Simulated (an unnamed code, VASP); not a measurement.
# Cross-check of MnAs between VASP and the unnamed code, part 2 of 2

Wanted: the spread between two codes on one cell, functional and k mesh.  The cell comes out of the VASP series on this material, whose earlier steps may have relaxed, scaled or displaced it; both programs get it as it stands.

VASP 6.6.1 and the unnamed code.

So far: The starting structure; VASP: relaxation of cell and atoms, PBEsol.

### Step 3. The unnamed code: relaxation of cell and atoms, PBEsol

Level of this step: the unnamed code beside VASP: Kohn-Sham DFT, plane waves, PBEsol (unnamed code).

The unnamed code runs on its default PAW (the set named soft_2) files.

The same cell, functional, mesh and smearing now go to the unnamed code, which takes its cutoff from its data sets.

input.yaml

```yaml
crystal:
  lattice:
    - [3.5817256198, 0.0, 0.0]
    - [-1.7908628099, 3.1018653761, 0.0]
    - [0.0, 0.0, 5.3402057866]
  atoms:
    - { symbol: As, position: [0.3333333333, 0.6666666667, 0.25] }
    - { symbol: As, position: [0.6666666667, 0.3333333333, 0.75] }
    - { symbol: Mn, position: [0.0, 0.0, 0.5], spin: 4.0 }
    - { symbol: Mn, position: [0.0, 0.0, 0.0], spin: 4.0 }
hamiltonian:
  xc: pbesol
  pseudopotentials: { kind: paw }
magnetization:
  spin_polarized: true
kpoints:
  mp_grid: { grid: [12, 12, 6] }
scf:
  occupations: { method: methfessel_paxton, width: 0.15 }
relax:
  f_tol: 0.01
  max_steps: 60
  cell: { stress_tol: 0.05 }
output:
  forces: true
  stress: true
```

Launch:

```console
$ dft run input.yaml --threads 4 --pin off --max-ram 9216MiB --backend cpu --events-out ev --progress --plain --runs-dir out
```

Numbers of over 12 decimals in the logs are rounded to 6 here.

What it wrote:

```text
Engine: dft, aarch64-unknown-linux-gnu
Pseudopotentials: kind: paw
Pseudopotential: As, paw, valence charge 15, recommended cutoff 420 eV (normal), As.paw
Pseudopotential: Mn, paw, valence charge 15, recommended cutoff 420 eV (normal), Mn.paw
Functional definition: PBEsol
  exchange = pbesol_x
  correlation = pbesol_c
Crystal: 4 atoms, lattice volume = 59.330 Å³
Basis set: ecut = 420 eV, 1139 PW (Γ), exchange–correlation on 48×48×72 points (8 copies of the dense FFT grid, shifted against one another)
Bands: 41, of which v1, the nominal top of the filled ones, is band 30 counted from 1 (29 counted from 0)
Symmetry: 24 space group operations
Space group: P63/mmc (ITA 194), of the structure as read, at distance tolerance 3.9e-5 Å
Magnetic group: BNS 194.263 (UNI 1493), of the structure as read, at distance tolerance 3.9e-5 Å
k-points: 76 of 864
Non-local potential: As, projectors of the file, l = 0: 2, l = 1: 2, l = 2: 3, l = 3: 1
Non-local potential: Mn, projectors of the file, l = 0: 3, l = 1: 2, l = 2: 3, l = 3: 1
PAW form: soft (Blöchl's): semilocal exchange-correlation on the pseudo side does not see the compensation charge
PAW frozen core: As, regenerated for the run's functional, and the local potential with it (the file was generated under x = pbe(κ = 0.804, μ = 0.219515), c = pbe(β = 0.066725))
PAW frozen core: Mn, regenerated for the run's functional, and the local potential with it (the file was generated under x = pbe(κ = 0.804, μ = 0.219515), c = pbe(β = 0.066725))
PAW one-centre angular grid: As, 590 points (default); XC on 64 Gauss nodes
PAW one-centre angular grid: Mn, 590 points (default); XC on 64 Gauss nodes
Initial density: superposition of atomic densities (chi_scale 0.1, normalization cell)
Starting moments: Σ|m| = 8 μB on 2 of 4 sites
Initial wavefunctions: pseudopotential atomic-orbital guess
Functional: x = pbesol(κ = 0.804, μ = 0.123457), c = pbesol(β = 0.046)
iter 1 solved again at ethr=1.71e-3 eV; its pass at ethr=3.10e-3 eV (dr2=1.03e0 eV) is discarded
SCF iter   1: F=—  HF=-17362.675939 eV  |F-HF|=—  |Δ(HF+E_count)|=         —  Δρ=4.56e-2 (↑4.56e-2 ↓2.38e-2)  dr2=1.03e0  dr2_m=4.29e-1  M=6.600 μB ∫|m|=7.150 μB  β_m=0.30  ethr=1.71e-3  ⟨swp⟩=1.0  Hψ=28500  notcnv=0
Mixer restart at iter 1: flushing history
preconditioner: auto → Kerker (q_TF=auto, 2.733 Å⁻¹)  [metal: Δε(μ)=0.007 eV  Ē_g=9.420 eV  σ=0.150 eV  W_gap=0.03  n_scr=22 (ndim 8)  ℏωp=23.6 eV  f_vac=0.000  D(μ)=2.27/eV (n_scr^D=22)]
spin=Collinear: Kerker preconditioning applied to the charge; magnetization (m = ρ↑ − ρ↓) channel mixes plain (no charge-response kernel on spin).
SCF iter   2: F=—  HF=-17362.620584 eV  |F-HF|=—  |Δ(HF+E_count)|=   5.54e-2  Δρ=2.39e-2 (↑2.32e-2 ↓2.39e-2)  dr2=2.92e-1  dr2_m=2.25e-1  M=6.456 μB ∫|m|=7.069 μB  β_m=0.46  ethr=1.71e-3  ⟨swp⟩=2.1  Hψ=8142  notcnv=0
SCF iter   3: F=—  HF=-17363.398491 eV  |F-HF|=—  |Δ(HF+E_count)|=         —  Δρ=5.51e-2 (↑5.51e-2 ↓3.91e-2)  dr2=2.47e-1  dr2_m=1.16e0  M=5.421 μB ∫|m|=5.967 μB  β_m=1.00  ethr=4.87e-4  ⟨swp⟩=2.0  Hψ=8329  notcnv=0  defer=286
Mixer restart at iter 3: flushing history
SCF iter   4: F=—  HF=-17364.462759 eV  |F-HF|=—  |Δ(HF+E_count)|=    1.06e0  Δρ=3.76e-2 (↑3.76e-2 ↓2.37e-2)  dr2=2.12e0  dr2_m=2.91e-2  M=5.418 μB ∫|m|=6.050 μB  β_m=0.46  ethr=8.33e-5  ⟨swp⟩=2.6  Hψ=12961  notcnv=0  defer=327
SCF iter   5: F=—  HF=-17364.499538 eV  |F-HF|=—  |Δ(HF+E_count)|=   3.68e-2  Δρ=1.61e-2 (↑1.18e-2 ↓1.61e-2)  dr2=1.74e-1  dr2_m=8.76e-2  M=5.100 μB ∫|m|=5.661 μB  β_m=0.47  ethr=8.33e-5  ⟨swp⟩=3.1  Hψ=14691  notcnv=0  defer=550
SCF iter   6: F=—  HF=-17364.490755 eV  |F-HF|=—  |Δ(HF+E_count)|=   8.78e-3  Δρ=1.24e-2 (↑7.07e-3 ↓1.24e-2)  dr2=1.33e-1  dr2_m=4.04e-2  M=5.050 μB ∫|m|=5.605 μB  β_m=0.40  ethr=8.33e-5  ⟨swp⟩=2.1  Hψ=7859  notcnv=0  defer=544
SCF iter   7: F=—  HF=-17364.467780 eV  |F-HF|=—  |Δ(HF+E_count)|=   2.30e-2  Δρ=7.60e-3 (↑7.60e-3 ↓4.07e-3)  dr2=1.56e-2  dr2_m=1.47e-2  M=4.931 μB ∫|m|=5.462 μB  β_m=0.80  ethr=8.33e-5  ⟨swp⟩=2.0  Hψ=9173  notcnv=0  defer=547
SCF iter   8: F=—  HF=-17364.461845 eV  |F-HF|=—  |Δ(HF+E_count)|=   5.94e-3  Δρ=7.02e-4 (↑7.02e-4 ↓5.31e-4)  dr2=9.05e-4  dr2_m=7.90e-5  M=4.958 μB ∫|m|=5.485 μB  β_m=0.75  ethr=2.59e-5  ⟨swp⟩=2.0  Hψ=12655  notcnv=0  defer=543
SCF iter   9: F=—  HF=-17364.461696 eV  |F-HF|=—  |Δ(HF+E_count)|=   1.49e-4  Δρ=8.17e-4 (↑8.17e-4 ↓2.91e-4)  dr2=6.84e-4  dr2_m=8.19e-5  M=4.962 μB ∫|m|=5.489 μB  β_m=0.87  ethr=1.51e-6  ⟨swp⟩=2.5  Hψ=10343  notcnv=0  defer=545
SCF iter  10: F=—  HF=-17364.445026 eV  |F-HF|=—  |Δ(HF+E_count)|=         —  Δρ=7.97e-4 (↑3.54e-4 ↓7.97e-4)  dr2=2.11e-4  dr2_m=1.64e-4  M=4.975 μB ∫|m|=5.496 μB  β_m=0.87  ethr=1.14e-6  ⟨swp⟩=2.4  Hψ=8743  notcnv=0  defer=543
Mixer restart at iter 10: flushing history
iteration 10: the input's own smearing fills from here on; a Gaussian of 0.15 eV has filled iterations ahead of it
SCF iter  11: F=—  HF=-17364.445084 eV  |F-HF|=—  |Δ(HF+E_count)|=   5.84e-5  S|Δr|=    0.00e0  Δρ=7.40e-4 (↑7.40e-4 ↓1.12e-4)  dr2=2.35e-4  dr2_m=7.98e-5  M=4.981 μB ∫|m|=5.504 μB  β_m=0.94  ethr=3.52e-7  ⟨swp⟩=2.5  Hψ=10342  notcnv=0  defer=543
SCF iter  12: F=—  HF=-17364.445175 eV  |F-HF|=—  |Δ(HF+E_count)|=   9.04e-5  S|Δr|=    0.00e0  Δρ=7.21e-4 (↑4.86e-4 ↓7.21e-4)  dr2=7.40e-4  dr2_m=1.12e-5  M=4.987 μB ∫|m|=5.509 μB  β_m=0.74  ethr=3.52e-7  ⟨swp⟩=2.0  Hψ=10262  notcnv=0  defer=543
SCF iter  13: F=—  HF=-17364.445071 eV  |F-HF|=—  |Δ(HF+E_count)|=   1.04e-4  S|Δr|=    0.00e0  Δρ=1.60e-4 (↑1.60e-4 ↓7.39e-5)  dr2=3.07e-5  dr2_m=1.17e-6  M=4.990 μB ∫|m|=5.514 μB  β_m=0.70  ethr=3.52e-7  ⟨swp⟩=2.0  Hψ=10051  notcnv=0  defer=543
SCF iter  14: F=—  HF=-17364.445067 eV  |F-HF|=—  |Δ(HF+E_count)|=   3.31e-6  S|Δr|=    0.00e0  Δρ=6.61e-5 (↑6.61e-5 ↓1.70e-5)  dr2=3.52e-6  dr2_m=3.93e-7  M=4.991 μB ∫|m|=5.515 μB  β_m=0.72  ethr=5.12e-8  ⟨swp⟩=2.4  Hψ=9002  notcnv=0  defer=543
SCF iter  15: F=—  HF=-17364.445067 eV  |F-HF|=—  |Δ(HF+E_count)|=   3.91e-7  S|Δr|=    0.00e0  Δρ=1.17e-5 (↑5.69e-6 ↓1.17e-5)  dr2=1.16e-7  dr2_m=9.67e-9  M=4.992 μB ∫|m|=5.516 μB  β_m=0.86  ethr=5.87e-9  ⟨swp⟩=2.2  Hψ=7331  notcnv=0  defer=543
SCF iter  16: F=-17364.445067 eV  HF=-17364.445067 eV  |F-HF|=1.35e-10  |Δ(HF+E_count)|=   2.59e-8  S|Δr|=    0.00e0  Δρ=2.01e-6 (↑1.35e-6 ↓2.01e-6)  dr2=3.56e-9  dr2_m=7.34e-10  M=4.992 μB ∫|m|=5.516 μB  ethr=1.67e-10  ⟨swp⟩=3.7  Hψ=16772  notcnv=0
SCF 1 converged in 16 iterations: F = -17364.445067 eV  dr2 = 3.56e-9
  greatest PAW one-centre occupation: 1.002 electrons in one spin orbital (limit 2), on the Mn atom at site 2 (counted from 0), in its partial waves of l = 1
relax step   1: F+E_penalty+E_count = -17364.44506694 eV  Δ(F+E_penalty+E_count) = +0.000e0 eV  max|allowed force component| = 3.701e-17 eV/Å  Δτ_max = 0.0000 Å  P = -0.271 GPa  Ω = 59.330 Å³  (16 SCF iters, dr2 threshold 1.00e-7 eV, accepted)
[...]
relax step   2: F+E_penalty+E_count = -17364.44520656 eV  Δ(F+E_penalty+E_count) = -1.396e-4 eV  max|allowed force component| = 5.551e-17 eV/Å  Δτ_max = 0.0000 Å  P = -0.136 GPa  Ω = 59.240 Å³  energy of the carried Pulay correction = +2.023e-5 eV  (5 SCF iters, dr2 threshold 2.54e-7 eV, accepted)
[...]
relax step   3: F+E_penalty+E_count = -17364.44526668 eV  Δ(F+E_penalty+E_count) = -6.012e-5 eV  max|allowed force component| = 2.313e-17 eV/Å  Δτ_max = 0.0000 Å  P = -0.001 GPa  Ω = 59.149 Å³  energy of the carried Pulay correction = +4.046e-5 eV  (5 SCF iters, dr2 threshold 5.66e-8 eV, accepted)
[...]
relax step   4: F+E_penalty+E_count = -17364.44522680 eV  Δ(F+E_penalty+E_count) = +3.988e-5 eV  max|allowed force component| = 2.486e-17 eV/Å  Δτ_max = 0.0000 Å  P = -0.003 GPa  Ω = 59.149 Å³  stress off target by 4.16e-3 GPa  SCF on the basis re-selected at this cell (its energy is not comparable with the rows above)  (7 SCF iters)
basis re-selected at this cell: Δ(F+E_penalty+E_count) = +3.988e-5 eV, ΔP = -0.001 GPa vs the last step (what re-selecting the basis moved, of the pressure what is left beyond the Pulay correction that the steps carried, after the strain that the cell walked since its last selection, with what the two solves' SCF thresholds leave and, on support functions, any second-order correction that the steps lacked; it is no m [...]
SCF converged after 7 iterations
Stability not checked: this state was not tested for a lower state beside it, because cold or Methfessel-Paxton smearing, or corrected tetrahedra, fill the levels in a way that the test cannot read (fill_not_monotonic; see scf.lower_state_search)
Magnetization: 4.9568 μB (32.4784 up, 27.5216 down)
Absolute magnetization: 5.4724 μB (∫|ρ↑−ρ↓|, with the PAW one-centre terms)
Spin contamination: 0.1351 ħ² per cell (⟨S²⟩ above its minimum at these occupations)
Per-site moments (μB) at R_I (Å): [(-0.079419, 1.014330), (-0.079419, 1.014330), (2.446092, 1.014330), (2.446092, 1.014330)]
Free energy (F): -17364.445227 eV
Harris-Foulkes:  -17364.445227 eV  (|F-HF|=0.00e0)
Internal energy: -17364.444560 eV  (E = F + TS)
E sigma→0 (E₀):  -17364.445060 eV
Entropy (-TS):   -0.000667 eV (-0.167 meV/atom)
Fermi energy:    15.531697 eV
--- Per-component energies (eV) ---
  E_band       = -784.653804
  E_kinetic    = 824.976152
  E_local      = -6625.287100  (includes V_loc(G=0)·N_el)
  E_nonlocal   = -844.695839
  E_hartree    = 3227.703366
  E_xc         = -386.209139
  E_vxc        = -452.933179  (∫ρ·V_xc dr)
  E_paw        = -6132.180014  (= ΣΔE_a)
  E_vpaw       = -142.120647  (= ΣTr[D̂ρ^β])
  E_aug_tail   = -0.000000  (compensation charges beyond the density's cutoff)
  E_ewald      = -7431.024143
  E_core_change = 2.272158  (= ΣΔE_core)
  E_smearing   = -0.000667  (= −TS)
  E_closure    = -0.000000  (closes the sum)
  Σ components = -17364.445227   (vs F -17364.445227, Δ=0.00e0)
--- Forces (eV/Å), atoms counted from 1 ---
  atom   1  As    -0.00000000    -0.00000000    -0.00000000
  atom   2  As    -0.00000000     0.00000000     0.00000000
  atom   3  Mn    -0.00000000     0.00000000     0.00000000
  atom   4  Mn     0.00000000    -0.00000000     0.00000000
  max |Σ_I F_I| component: 9.25e-18 eV/Å
--- Stress (GPa, compression-positive) ---
       -0.004164       0.000000       0.000000
        0.000000      -0.004164       0.000000
        0.000000       0.000000       0.000513
  P = ⅓ Tr σ = -0.0026 GPa (-0.026 kbar)
--- Relaxed structure (3 steps of the walk, 3 accepted, 1 SCFs on fresh bases) ---
  F+E_penalty+E_count = -17364.44522680 eV   max|allowed force component| = 2.486e-17 eV/Å   (the final SCF, on the basis selected at the relaxed cell)
  cell:  # Å, volume = 59.1495 Å³
    - [3.578763, 0.0, 0]
    - [-1.789381, 3.099300, 0]
    - [0, 0, 5.332789]
  atoms:
    - { symbol: As, position: [0.333333, 0.666667, 0.25] }
    - { symbol: As, position: [0.666667, 0.333333, 0.750000] }
    - { symbol: Mn, position: [0, 0, 0.5] }
    - { symbol: Mn, position: [0, 0, 0] }
```

The job ended after 19 s (4 threads of Arm Neoverse V2, shared host; peak memory 0.58 GiB).

### Step 4. Differences

Known differences besides the PAW data sets themselves: both relaxations stop at a tolerance, which leaves soft axes loose, and VASP keeps its plane-wave basis; the data sets hold 60 valence electrons in the unnamed code (default PAW (the set named soft_2) files) and 36 in VASP; the cutoff is 420 eV in the unnamed code and 450 eV in VASP; the unnamed code makes its cores anew for this functional, VASP keeps those of its PBE data sets; the unnamed code adds a Pulay correction to the stress that steers its cell, VASP none; site moments are counted in spheres of each program's own size. Total energies have different zeros and are not compared.

Compared:

```tsv
quantity	unnamed code	VASP	difference
volume (Å³)	59.15	59.14	+0.02 %
edge a after relaxation, in the typed setting (Å)	3.579	3.578	+0.02 %
edge c after relaxation, in the typed setting (Å)	5.333	5.334	-0.02 %
total moment (μB)	4.96	4.94	+0.02
moment on Mn4 (μB)	2.45	2.51	-0.07
moment on Mn3 (μB)	2.45	2.51	-0.07
moment on As2 (μB)	-0.08	-0.09	+0.01
moment on As1 (μB)	-0.08	-0.09	+0.01
```

The walks stopped with 0.00 GPa left in the unnamed code and 0.00 GPa in VASP; each walk ends within a tolerance, so the volume difference is uncertain by about these residues over the bulk modulus, most in soft cells.

### Step 5. VASP: relaxation of cell and atoms, r2SCAN with rVV10

The relaxed volume is the usual yardstick between codes: its relative difference is about their pressure difference at one cell divided by the bulk modulus. The cell compared in this pair holds 68.36 Å³, against 59.33 Å³ for the pair before.

INCAR

```
SYSTEM = MnAs
PREC = Accurate
ENCUT = 450
EDIFF = 1E-06
NELM = 100
ISMEAR = 1
SIGMA = 0.15
LREAL = .FALSE.
ALGO = Normal
METAGGA = R2SCAN
LUSE_VDW = .TRUE.
IVDW_NL = 2
BPARAM = 11.95
CPARAM = 0.0093
LASPH = .TRUE.
NBANDS = 31
ISPIN = 2
MAGMOM = 0 0 4 4
LMAXMIX = 4
LORBIT = 11
LWAVE = .FALSE.
LCHARG = .FALSE.
KPAR = 8
IBRION = 2
NSW = 50
ISIF = 3
EDIFFG = -0.006
```

POSCAR

```
MnAs
1.0
    3.7303314112      0.0000000000      0.0000000000
   -1.8651657056      3.2305617666      0.0000000000
    0.0000000000      0.0000000000      5.6725506964
As Mn
2 2
Direct
    0.3333333333      0.6666666667      0.2500000000
    0.6666666667      0.3333333333      0.7500000000
    0.0000000000      0.0000000000      0.5000000000
    0.0000000000      0.0000000000      0.0000000000
```

KPOINTS

```
Automatic mesh
0
Gamma
12 12 6
0 0 0
```

The projector-augmented-wave data sets are As and Mn_pv (PBE family, release 64).

Launch:

```console
$ mpirun -np 8 vasp_std
```

What it wrote:

```text
[banner, memory and clock lines left out]
running    8 mpi-ranks, on    1 nodes
[...]
[... a notice as in an earlier step ...]

|                                                                             |
|               ----> ADVICE to this user running VASP <----                  |
|                                                                             |
|     You have switched on vdW-DFT.                                           |
|     This routine was written and supplied by Jiri Klimes. We recommend      |
|     that you carefully read and cite the following publications:            |
|       J. Klimes, D.R. Bowler, A. Michelides                                 |
|          J. Phys.: Cond Matt. 22 022201 (2010)                              |
|       J. Klimes, D.R. Bowler, A. Michelides                                 |
|          Phys. Rev. B. 83, 195131 (2011)                                    |
|     and references therein.                                                 |
[...]
Total rVV10 correction in eV:      0.8597010    40.5771776
Total rVV10 correction in eV:      0.8597010    40.5771776
Total rVV10 correction in eV:      0.8597010    40.5771776
DAV:  18    -0.599984252462E+02    0.78250E-07   -0.60935E-08  4985   0.150E-03
Total rVV10 correction in eV:      0.8597007    40.5771776
Total rVV10 correction in eV:      0.8597007    40.5771776
Total rVV10 correction in eV:      0.8597007    40.5771776
Total rVV10 correction in eV:      0.8597007    40.5771776
Total rVV10 correction in eV:      0.8597007    40.5771776
Total rVV10 correction in eV:      0.8597007    40.5771776
Total rVV10 correction in eV:      0.8597007    40.5771776
Total rVV10 correction in eV:      0.8597007    40.5771776
Total rVV10 correction in eV:      0.8597010    40.5771776
Total rVV10 correction in eV:      0.8597010    40.5771776
Total rVV10 correction in eV:      0.8597010    40.5771776
Total rVV10 correction in eV:      0.8597010    40.5771776
Total rVV10 correction in eV:      0.8597010    40.5771776
Total rVV10 correction in eV:      0.8597010    40.5771776
Total rVV10 correction in eV:      0.8597010    40.5771776
Total rVV10 correction in eV:      0.8597010    40.5771776
   1 F= -.59998425E+02 E0= -.59997923E+02  d E =-.599984E+02  mag=     7.2305
[...]
reached required accuracy - stopping structural energy minimisation
```

Hardware: 8 MPI ranks of Intel Xeon 6975P-C (Granite Rapids), shared host.

OUTCAR, selected parts (step 5):

```text
  Total       -0.0006888     -0.0006888     -0.0098369      0.0000000      0.0000000      0.0000000
  in kB       -0.0161426     -0.0161426     -0.2305490      0.0000000      0.0000000      0.0000000
  external PRESSURE =      -0.0876114 kB  Pullay stress =       0.0000000 kB

 POSITION                                       TOTAL-FORCE (eV/Angst)
 -----------------------------------------------------------------------------------
     -0.00000      2.15371      1.41814        -0.000000      0.000000      0.000000
      1.86517      1.07685      4.25441         0.000000     -0.000000      0.000000
      0.00000      0.00000      2.83628         0.000000      0.000000      0.000000
      0.00000      0.00000      0.00000         0.000000      0.000000      0.000000
 -----------------------------------------------------------------------------------
    total drift:                               -0.000000      0.000000     -0.000000

  FREE ENERGIE OF THE ION-ELECTRON SYSTEM (eV)
  ---------------------------------------------------
  free  energy   TOTEN  =       -59.9984252462 eV

  energy  without entropy=      -59.9969189790  energy(sigma->0) =      -59.99792316

 magnetization (x)
# of ion       s       p       d       tot
------------------------------------------
    1        0.019  -0.194   0.009  -0.166
    2        0.019  -0.194   0.009  -0.166
    3        0.042   0.034   3.650   3.726
    4        0.042   0.034   3.650   3.726
--------------------------------------------------
tot          0.122  -0.320   7.318   7.121

[... 2 parts as in an earlier step ...]

[... 2 further parts left out ...]
[key lines of the parts left out:]
E-fermi :   6.8236
```

### Step 6. The unnamed code: relaxation of cell and atoms, r2SCAN with rVV10

The same cell, functional, mesh and smearing now go to the unnamed code, which takes its cutoff from its data sets.

The cell comes out of the VASP series on this material, whose earlier steps may have relaxed, scaled or displaced it; both programs get it as it stands.

input.yaml, the sections that differ from step 3:

```yaml
crystal:
  lattice:
    - [3.7303314112, 0.0, 0.0]
    - [-1.8651657056, 3.2305617666, 0.0]
    - [0.0, 0.0, 5.6725506964]
  atoms:
    - { symbol: As, position: [0.3333333333, 0.6666666667, 0.25] }
    - { symbol: As, position: [0.6666666667, 0.3333333333, 0.75] }
    - { symbol: Mn, position: [0.0, 0.0, 0.5], spin: 4.0 }
    - { symbol: Mn, position: [0.0, 0.0, 0.0], spin: 4.0 }
hamiltonian:
  xc: r2scan
  pseudopotentials: { kind: paw }
  dispersion: rvv10
# magnetization, kpoints, scf, relax, output: as in step 3
```

Launch:

```console
$ dft run input.yaml --threads 4 --pin off --max-ram 9216MiB --backend cpu --events-out ev --progress --plain --runs-dir out
```

What it wrote:

```text
[...]
Crystal: 4 atoms, lattice volume = 68.360 Å³
Basis set: ecut = 500 eV, 1725 PW (Γ), exchange–correlation on 128×128×192 points (64 copies of the dense FFT grid, shifted against one another)
Bands: 41, of which v1, the nominal top of the filled ones, is band 30 counted from 1 (29 counted from 0)
Symmetry: 24 space group operations
[...]
--- Relaxed structure (2 steps of the walk, 2 accepted, 1 SCFs on fresh bases) ---
[...]
cell:  # Å, volume = 68.2693 Å³
    - [3.727785, 0.0, 0]
    - [-1.863892, 3.228356, 0]
    - [0, 0, 5.672740]
  atoms:
    - { symbol: As, position: [0.333333, 0.666667, 0.25] }
    - { symbol: As, position: [0.666667, 0.333333, 0.75] }
    - { symbol: Mn, position: [0, 0, 0.5] }
    - { symbol: Mn, position: [0, 0, 0.0] }
[key lines of the parts left out:]
SCF converged after 7 iterations
Magnetization: 7.2182 μB (33.6091 up, 26.3909 down)
Free energy (F): -17534.786926 eV
Fermi energy:    13.251348 eV
P = ⅓ Tr σ = -0.0378 GPa (-0.378 kbar)
```

Wall time 50 s (4 threads); peak memory 0.92 GiB.

### Step 7. Side by side

What differs besides the data sets and the points named for the pairs above, as far as they apply: VASP keeps PBE cores, the unnamed code makes them for the functional; the cutoff is 500 eV in the unnamed code and 450 eV in VASP. Total energies have different zeros and are not compared.

The two programs side by side:

```tsv
quantity	unnamed code	VASP	difference
volume (Å³)	68.27	68.36	-0.13 %
edge a after relaxation, in the typed setting (Å)	3.728	3.730	-0.07 %
edge c after relaxation, in the typed setting (Å)	5.673	5.673	+0.00 %
total moment (μB)	7.22	7.23	-0.01
moment on Mn4 (μB)	3.67	3.73	-0.05
moment on Mn3 (μB)	3.67	3.73	-0.05
moment on As2 (μB)	-0.16	-0.17	0.00
moment on As1 (μB)	-0.16	-0.17	0.00
```

The walks stopped with -0.04 GPa left in the unnamed code and -0.01 GPa in VASP; each walk ends within a tolerance, so the volume difference is uncertain by about these residues over the bulk modulus, most in soft cells.

### Step 8. Outcome

```
difference in edge c after relaxation, in the typed setting (relaxation of cell and atoms, PBEsol) : -0.022 %
difference in volume (relaxation of cell and atoms, r2SCAN with rVV10)                             : -0.13 %
```

What this shows: The difference in volume is -0.13 % (relaxation of cell and atoms, r2SCAN with rVV10), within the 1.2 % picked in this series as the mark of a large difference, as far as the stopping tolerances let one tell. How closely two codes agree says nothing of how well the functional describes the real material.

[Lines on the potential files, build, host, timing and source positions are cut from VASP's logs without a mark.]

[Logs are printed without paths, hosts, clocks, repeated set-up lines and the standing remarks that a program may print on its own settings, such as how far it seeks lower states.]

[Hosts, paths, dates, database ids (printed as entryN), source tags and the programs' standing remarks are cut or masked in the printed files.]
